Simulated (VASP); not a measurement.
# TaRu (P4/mmm) in VASP: notebook

The runs below take TaRu through single point, with PBEsol.

Everything below comes from runs of VASP 6.6.1. Logs are shortened: lines on timing, memory, paths and dates and some standing lists are left out, and cuts for length are marked.

**1. The cell of the first run**

The structure is tetragonal, space group P4/mmm (No. 123). The conventional cell has a = 3.053 Å, b = 3.053 Å, c = 3.253 Å, α = 90.00°, β = 90.00°, γ = 90.00°. Ta (site symmetry 4/mmm) has 8 Ru at 2.70 Å and 6 Ta at 3.05 to 3.25 Å within 3.6 Å. Ru (site symmetry 4/mmm) has 8 Ta at 2.70 Å and 6 Ru at 3.05 to 3.25 Å within 3.6 Å.

**2. Single point, PBEsol (strain +0.000 along x and y, -0.040 along z)**

INCAR reads:

```
  PREC = Accurate
  ENCUT = 520
  EDIFF = 1E-6
  ISMEAR = 0
  SIGMA = 0.15
  LREAL = F
  LASPH = T
  NELM = 60
  ALGO = Fast
  ISIF = 2
  LWAVE = F
  LCHARG = F
  GGA = PS
  NBANDS = 20
```

KPOINTS reads:

```
regular mesh
0
Gamma
  16 16 14
```

POSCAR reads:

```
TaRu
1.0
    3.0530000000      0.0000000000      0.0000000000
    0.0000000000      3.0530000000      0.0000000000
    0.0000000000      0.0000000000      3.2534400000
Ta Ru
1 1
Direct
    0.5000000000      0.5000000000      0.5000000000
    0.0000000000      0.0000000000      0.0000000000
```

Potentials or basis: VASP PAW PBE potentials, release 64 (Ta_pv, Ru_pv).

The run is started by

```
$ cat potpaw_PBE.64/Ta_pv/POTCAR potpaw_PBE.64/Ru_pv/POTCAR > POTCAR
$ mpirun -np 1 vasp_std > vasp.out
```

OUTCAR:

```text
PREC = Accurate
   ENCUT = 520
   EDIFF = 1E-6
   ISMEAR = 0
   LREAL = F
   LASPH = T
   NELM = 60
   ISIF = 2
   GGA = PS

 ion  position               nearest neighbor table
   1  0.500  0.500  0.500-   2 2.70   2 2.70   2 2.70   2 2.70   2 2.70   2 2.70   2 2.70   2 2.70

   2  0.000  0.000  0.000-   1 2.70   1 2.70   1 2.70   1 2.70   1 2.70   1 2.70   1 2.70   1 2.70

  LATTYP: Found a simple tetragonal cell.
 ALAT       =     3.0530000000
 C/A-ratio  =     1.0656534556

  Lattice vectors:

 A1 = (   3.0530000000,   0.0000000000,   0.0000000000)
 A2 = (   0.0000000000,   3.0530000000,   0.0000000000)
 A3 = (   0.0000000000,   0.0000000000,   3.2534400000)

Analysis of symmetry for initial positions (statically):
=====================================================================
 Subroutine PRICEL returns:
 Original cell was already a primitive cell.

 Routine SETGRP: Setting up the symmetry group for a
 simple tetragonal supercell.

 Subroutine GETGRP returns: Found 16 space group operations
 (whereof 16 operations were pure point group operations)
 out of a pool of 16 trial point group operations.

The static configuration has the point symmetry D_4h.

Analysis of symmetry for dynamics (positions and initial velocities):
=====================================================================
 Subroutine PRICEL returns:
 Original cell was already a primitive cell.

 Routine SETGRP: Setting up the symmetry group for a
 simple tetragonal supercell.

 Subroutine GETGRP returns: Found 16 space group operations
 (whereof 16 operations were pure point group operations)
 out of a pool of 16 trial point group operations.

The dynamic configuration has the point symmetry D_4h.

 Subroutine INISYM returns: Found 16 space group operations
 (whereof 16 operations are pure point group operations),
 and found     1 'primitive' translations

----------------------------------------------------------------------------------------

                                     Primitive cell

  volume of cell :      30.3247

  direct lattice vectors                    reciprocal lattice vectors
     3.053000000  0.000000000  0.000000000     0.327546675  0.000000000  0.000000000
     0.000000000  3.053000000  0.000000000     0.000000000  0.327546675  0.000000000
     0.000000000  0.000000000  3.253440000     0.000000000  0.000000000  0.307366972

  length of vectors
     3.053000000  3.053000000  3.253440000     0.327546675  0.327546675  0.307366972

  position of ions in fractional coordinates (direct lattice)
     0.500000000  0.500000000  0.500000000
     0.000000000  0.000000000  0.000000000

  ion indices of the primitive-cell ions
   primitive index   ion index
                 1           1
                 2           2

----------------------------------------------------------------------------------------

 KPOINTS: regular mesh

Automatic generation of k-mesh.
 Grid dimensions read from file:
 generate k-points for:   16   16   14

 Generating k-lattice:

  Cartesian coordinates                     Fractional coordinates (reciprocal lattice)
     0.020471667  0.000000000  0.000000000     0.062500000  0.000000000  0.000000000
     0.000000000  0.020471667  0.000000000     0.000000000  0.062500000  0.000000000
     0.000000000  0.000000000  0.021954784     0.000000000  0.000000000  0.071428571

  Length of vectors
     0.020471667  0.020471667  0.021954784

  Shift w.r.t. Gamma in fractional coordinates (k-lattice)
     0.000000000  0.000000000  0.000000000

 Subroutine IBZKPT returns following result:
 ===========================================

 Found    360 irreducible k-points:

 Following reciprocal coordinates:
            Coordinates               Weight
  0.000000  0.000000  0.000000      1.000000
  0.062500  0.000000  0.000000      4.000000
  0.125000  0.000000  0.000000      4.000000
  0.187500  0.000000  0.000000      4.000000
  0.250000  0.000000  0.000000      4.000000
  0.312500  0.000000  0.000000      4.000000
[... 16 lines left out ...]
  0.437500  0.125000  0.000000      8.000000
  0.500000  0.125000  0.000000      4.000000
 [... further k-points ...]
   k-points           NKPTS =    360   k-points in BZ     NKDIM =    360   number of bands    NBANDS=     20
   number of dos      NEDOS =    301   number of ions     NIONS =      2
   total plane-waves  NPLWV =  13824
   dimension x,y,z NGX =    24 NGY =   24 NGZ =   24
   dimension x,y,z NGXF=    48 NGYF=   48 NGZF=   48
   ions per type =               1   1
   NGX,Y,Z   is equivalent  to a cutoff of  13.07, 13.07, 12.26 a.u.
   NGXF,Y,Z  is equivalent  to a cutoff of  26.14, 26.14, 24.53 a.u.
 SYSTEM =  unknown system
   PREC   = accura    normal or accurate (medium, high low for compatibility)
   ISTART =      0    job   : 0-new  1-cont  2-samecut
   ICHARG =      2    charge: 1-file 2-atom 10-const
   ISPIN  =      1    spin polarized calculation?
   LNONCOLLINEAR =      F non collinear calculations
   LSORBIT =      F    spin-orbit coupling
   LASPH  =      T    aspherical Exc in radial PAW
   ENCUT  =  520.0 eV  38.22 Ry    6.18 a.u.   5.68  5.68  6.05*2*pi/ulx,y,z
   NELM   =     60;   NELMIN=  2; NELMDL= -5     # of ELM steps
   EDIFF  = 0.1E-05   stopping-criterion for ELM
   LREAL  =      F    real-space projection
[... 7 lines left out ...]
   TEBEG  =    0.0;   TEEND  =   0.0 temperature during run
   PSTRESS=    0.0 pullay stress
   NELECT =      25.0000    total number of electrons
   NUPDOWN=      -1.0000    fix difference up-down
   EMIN   =  10.00;   EMAX   =-10.00  energy-range for DOS
   EFERMI =   0.00;   METHOD = LEGACY
   ISMEAR =     0;   SIGMA  =   0.15  broadening in eV -4-tet -1-fermi 0-gaus
   EFERMI_NEDOS =   21; number of points for ismear=-14 and -15
   IALGO  =     68    algorithm
   IMIX   =      4    mixing-type and parameters
     AMIX     =   0.40;   BMIX     =  1.00
     AMIX_MAG =   1.60;   BMIX_MAG =  1.00
  volume/ion in A,a.u.               =      15.16       102.32
  Fermi-wavevector in a.u.,A,eV,Ry     =   1.535051  2.900825 32.060501  2.356380
  Thomas-Fermi vector in A             =   2.641893
   LORBIT       =      0    0 simple, 1 ext, 2 COOP (PROOUT), +10 PAW based schemes
   GGA     = PS    functional components
   LHFCALC =     F    Hartree Fock is set to
   AEXX    =    0.0000 exact exchange contribution
   IVDW    =     0    specifies the selected vdW correction
   LEPSILON=     F    determine dielectric tensor
   LRPA    =     F    only Hartree local field effects (RPA)
 non-spin polarized calculation
 RMM-DIIS sequential band-by-band and
 Gauss-broadening in eV      SIGMA  =   0.15
  energy-cutoff  :      520.00
  volume of cell :       30.32
 maximum number of plane-waves:       844
 NGX is ok and might be reduce to    24
   NGX = 11   NGY = 11   NGZ = 13

 number of electron      25.0000008 magnetization

 Free energy of the ion-electron system (eV)
  ---------------------------------------------------
  ext. energy  EPLUGINS =         0.00000000
  ---------------------------------------------------
  free energy    TOTEN  =       -23.27335101 eV

  energy without entropy =      -23.24992219  energy(sigma->0) =      -23.26163660

 E-fermi :   9.8999     XC(G=0): -13.6335

 val. band max:        9.8990443592   @ k =   0.2500   0.1875   0.4286
 cond. band min:       9.9024830636   @ k =   0.4375   0.1875   0.1429
 fundamental gap:      0.0034387043
 Fermi energy:         9.8999296167

 k-point     1 :       0.0000    0.0000    0.0000
  band No.  band energies     occupation
      1     -33.2398      2.00000
      2     -33.2317      2.00000
      3     -33.2317      2.00000
      4     -24.9386      2.00000
      5     -24.8445      2.00000
      6     -24.8445      2.00000
[... 12 lines left out ...]
     19      18.9978      0.00000
     20      18.9978      0.00000

 k-point     2 :       0.0625    0.0000    0.0000
  band No.  band energies     occupation
      1     -33.2386      2.00000
      2     -33.2375      2.00000
      3     -33.2307      2.00000
      4     -24.9387      2.00000
      5     -24.8639      2.00000
      6     -24.8442      2.00000
[... 12 lines left out ...]
     19      18.6796      0.00000
     20      19.4087      0.00000

 k-point     3 :       0.1250    0.0000    0.0000
  band No.  band energies     occupation
      1     -33.2540      2.00000
      2     -33.2351      2.00000
      3     -33.2279      2.00000
      4     -24.9390      2.00000
      5     -24.9189      2.00000
      6     -24.8433      2.00000
[... 12 lines left out ...]
     19      19.0069      0.00000
     20      20.4166      0.00000

 k-point     4 :       0.1875    0.0000    0.0000
  band No.  band energies     occupation
      1     -33.2786      2.00000
      2     -33.2300      2.00000
      3     -33.2238      2.00000
      4     -25.0002      2.00000
      5     -24.9394      2.00000
      6     -24.8418      2.00000
[... 12 lines left out ...]
     19      20.4120      0.00000
     20      21.7254      0.00000

 k-point     5 :       0.2500    0.0000    0.0000
  band No.  band energies     occupation
      1     -33.3075      2.00000
      2     -33.2239      2.00000
      3     -33.2189      2.00000
      4     -25.0947      2.00000
      5     -24.9400      2.00000
      6     -24.8402      2.00000
[... 12 lines left out ...]
     19      20.1765      0.00000
     20      21.9036      0.00000

 k-point     6 :       0.3125    0.0000    0.0000
  band No.  band energies     occupation
      1     -33.3363      2.00000
      2     -33.2178      2.00000
      3     -33.2140      2.00000
      4     -25.1879      2.00000
      5     -24.9406      2.00000
      6     -24.8385      2.00000
[... 12 lines left out ...]
     19      20.1763      0.00000
     20      23.4275      0.00000

 k-point     7 :       0.3750    0.0000    0.0000
  band No.  band energies     occupation
      1     -33.3606      2.00000
      2     -33.2127      2.00000
      3     -33.2098      2.00000
      4     -25.2658      2.00000
      5     -24.9410      2.00000
      6     -24.8371      2.00000
[... 12 lines left out ...]
     19      20.1762      0.00000
     20      24.9814      0.00000
[... 277 lines left out ...]
 k-point    20 :       0.2500    0.1250    0.0000
  band No.  band energies     occupation
      1     -33.3071      2.00000
      2     -33.2433      2.00000
      3     -33.2203      2.00000
      4     -25.0871      2.00000
      5     -24.9365      2.00000
      6     -24.9041      2.00000
[... 12 lines left out ...]
     19      21.6681      0.00000
     20      22.1230      0.00000

 k-point    21 :       0.3125    0.1250    0.0000
  band No.  band energies     occupation
      1     -33.3366      2.00000
      2     -33.2398      2.00000
      3     -33.2146      2.00000
      4     -25.1763      2.00000
      5     -24.9355      2.00000
      6     -24.9002      2.00000
[... 12 lines left out ...]
     19      20.1865      0.00000
     20      22.7237      0.00000

 k-point    22 :       0.3750    0.1250    0.0000
  band No.  band energies     occupation
      1     -33.3615      2.00000
      2     -33.2367      2.00000
      3     -33.2098      2.00000
      4     -25.2510      2.00000
      5     -24.9347      2.00000
      6     -24.8967      2.00000
[... 12 lines left out ...]
     19      20.1758      0.00000
     20      23.3921      0.00000

 k-point    23 :       0.4375    0.1250    0.0000
  band No.  band energies     occupation
      1     -33.3782      2.00000
      2     -33.2346      2.00000
      3     -33.2066      2.00000
      4     -25.3005      2.00000
      5     -24.9342      2.00000
      6     -24.8943      2.00000
[... 12 lines left out ...]
     19      20.1758      0.00000
     20      23.6348      0.00000

 k-point    24 :       0.5000    0.1250    0.0000
  band No.  band energies     occupation
      1     -33.3840      2.00000
      2     -33.2339      2.00000
      3     -33.2054      2.00000
      4     -25.3178      2.00000
      5     -24.9340      2.00000
      6     -24.8935      2.00000
[... 12 lines left out ...]
     19      20.1756      0.00000
     20      23.6877      0.00000

 [... further k-points ...]
[... 5 lines left out ...]
  --------------------------------------------------------------------------------------
  -------------------------------------------------------------------------------------
  Total        0.7358128      0.7358128      1.9864306      0.0000000     -0.0000000     -0.0000000
  in kB       38.8759930     38.8759930    104.9512404      0.0000000     -0.0000000     -0.0000000
  external PRESSURE =      60.9010755 kB  Pullay stress =       0.0000000 kB

 VOLUME and BASIS-vectors are now :
 -----------------------------------------------------------------------------
  energy-cutoff  :      520.00
  volume of cell :       30.32
      direct lattice vectors                 reciprocal lattice vectors
     3.053000000  0.000000000  0.000000000     0.327546675  0.000000000  0.000000000
     0.000000000  3.053000000  0.000000000     0.000000000  0.327546675  0.000000000
     0.000000000  0.000000000  3.253440000     0.000000000  0.000000000  0.307366972

 POSITION                                       TOTAL-FORCE (eV/Angst)
 -----------------------------------------------------------------------------------
      1.52650      1.52650      1.62672         0.000000      0.000000      0.000000
      0.00000      0.00000      0.00000         0.000000      0.000000      0.000000
 -----------------------------------------------------------------------------------
    total drift:                                0.000000      0.000000     -0.000000

  FREE ENERGIE OF THE ION-ELECTRON SYSTEM (eV)
  ---------------------------------------------------
  free  energy   TOTEN  =       -23.2733510149 eV

  energy  without entropy=      -23.2499221876  energy(sigma->0) =      -23.26163660
```

Wall time 84 s (1 thread of Intel Xeon 6975P-C, shared host); peak memory 0.32 GiB.

Results:

```
Free energy : -23.2734 eV
Pressure    : 6.1 GPa
```

Stress tensor (GPa, compression positive):
```
 3.89  0.00  0.00
 0.00  3.89  0.00
 0.00  0.00 10.50
```

Caveat: the cell differs from its parent crystal (strain +0.000 along x and y, -0.040 along z); the PAW data sets were made with another functional, which shifts forces and pressure a little; spin-orbit coupling is left out, which moves the levels of the heavy elements.

**3. Single point, PBEsol (strain +0.040 along x and y, -0.080 along z)**

INCAR reads:

```
SYSTEM = TaRu
PREC = Accurate
ENCUT = 520
EDIFF = 1E-7
ISMEAR = 0
SIGMA = 0.15
LREAL = .False.
LASPH = .True.
NELM = 100
ALGO = Fast
ISIF = 2
LWAVE = .False.
LCHARG = .False.
GGA = PS
NBANDS = 20
```

KPOINTS reads:

```
Automatic mesh
0
Gamma
  16 16 14
  0 0 0
```

POSCAR reads:

```
TaRu
1.0
    3.1751200000      0.0000000000      0.0000000000
    0.0000000000      3.1751200000      0.0000000000
    0.0000000000      0.0000000000      3.1178800000
Ta Ru
1 1
Direct
    0.5000000000      0.5000000000      0.5000000000
    0.0000000000      0.0000000000      0.0000000000
```

Potentials or basis: VASP PAW PBE potentials, release 64 (Ta_pv, Ru_pv).

The run is started by

```
$ cat potpaw_PBE.64/Ta_pv/POTCAR potpaw_PBE.64/Ru_pv/POTCAR > POTCAR
$ mpirun -np 1 vasp_std > vasp.out
```

Wall time 99 s (1 thread of Intel Xeon 6975P-C, shared host); peak memory 0.33 GiB.

The run converged. Its results:

* Free energy: -23.2433 eV
* Pressure: -3.9 GPa

Stress tensor (GPa, compression positive):
```
-2.88  0.00  0.00
 0.00 -2.88  0.00
 0.00  0.00 -5.85
```

Levels at points of the mesh, in eV from the Fermi level:
```csv
k point,band 9,band 10,band 11,band 12,band 13,band 14,band 15,band 16
"(0.00, 0.00, 0.00)",-6.04,-2.53,-2.36,-2.36,0.88,1.15,4.15,4.15
"(0.50, 0.00, 0.00)",-4.00,-2.49,-2.43,-2.33,-1.38,-0.10,0.11,0.74
"(0.50, 0.50, 0.00)",-4.03,-4.03,-0.42,-0.06,0.46,0.46,1.45,4.06
"(0.00, 0.00, 0.50)",-3.94,-2.47,-2.47,-2.39,-1.46,-0.16,-0.16,1.03
"(0.50, 0.00, 0.50)",-4.24,-4.23,-0.36,0.20,0.59,0.62,1.75,4.24
"(0.50, 0.50, 0.50)",-3.76,-3.07,-3.07,-2.95,-0.33,-0.24,4.27,4.44
```

Caveat: the cell differs from its parent crystal (strain +0.040 along x and y, -0.080 along z); the PAW data sets were made with another functional, which shifts forces and pressure a little; spin-orbit coupling is left out, which moves the levels of the heavy elements.

(Part 1 of 2 ends here.)
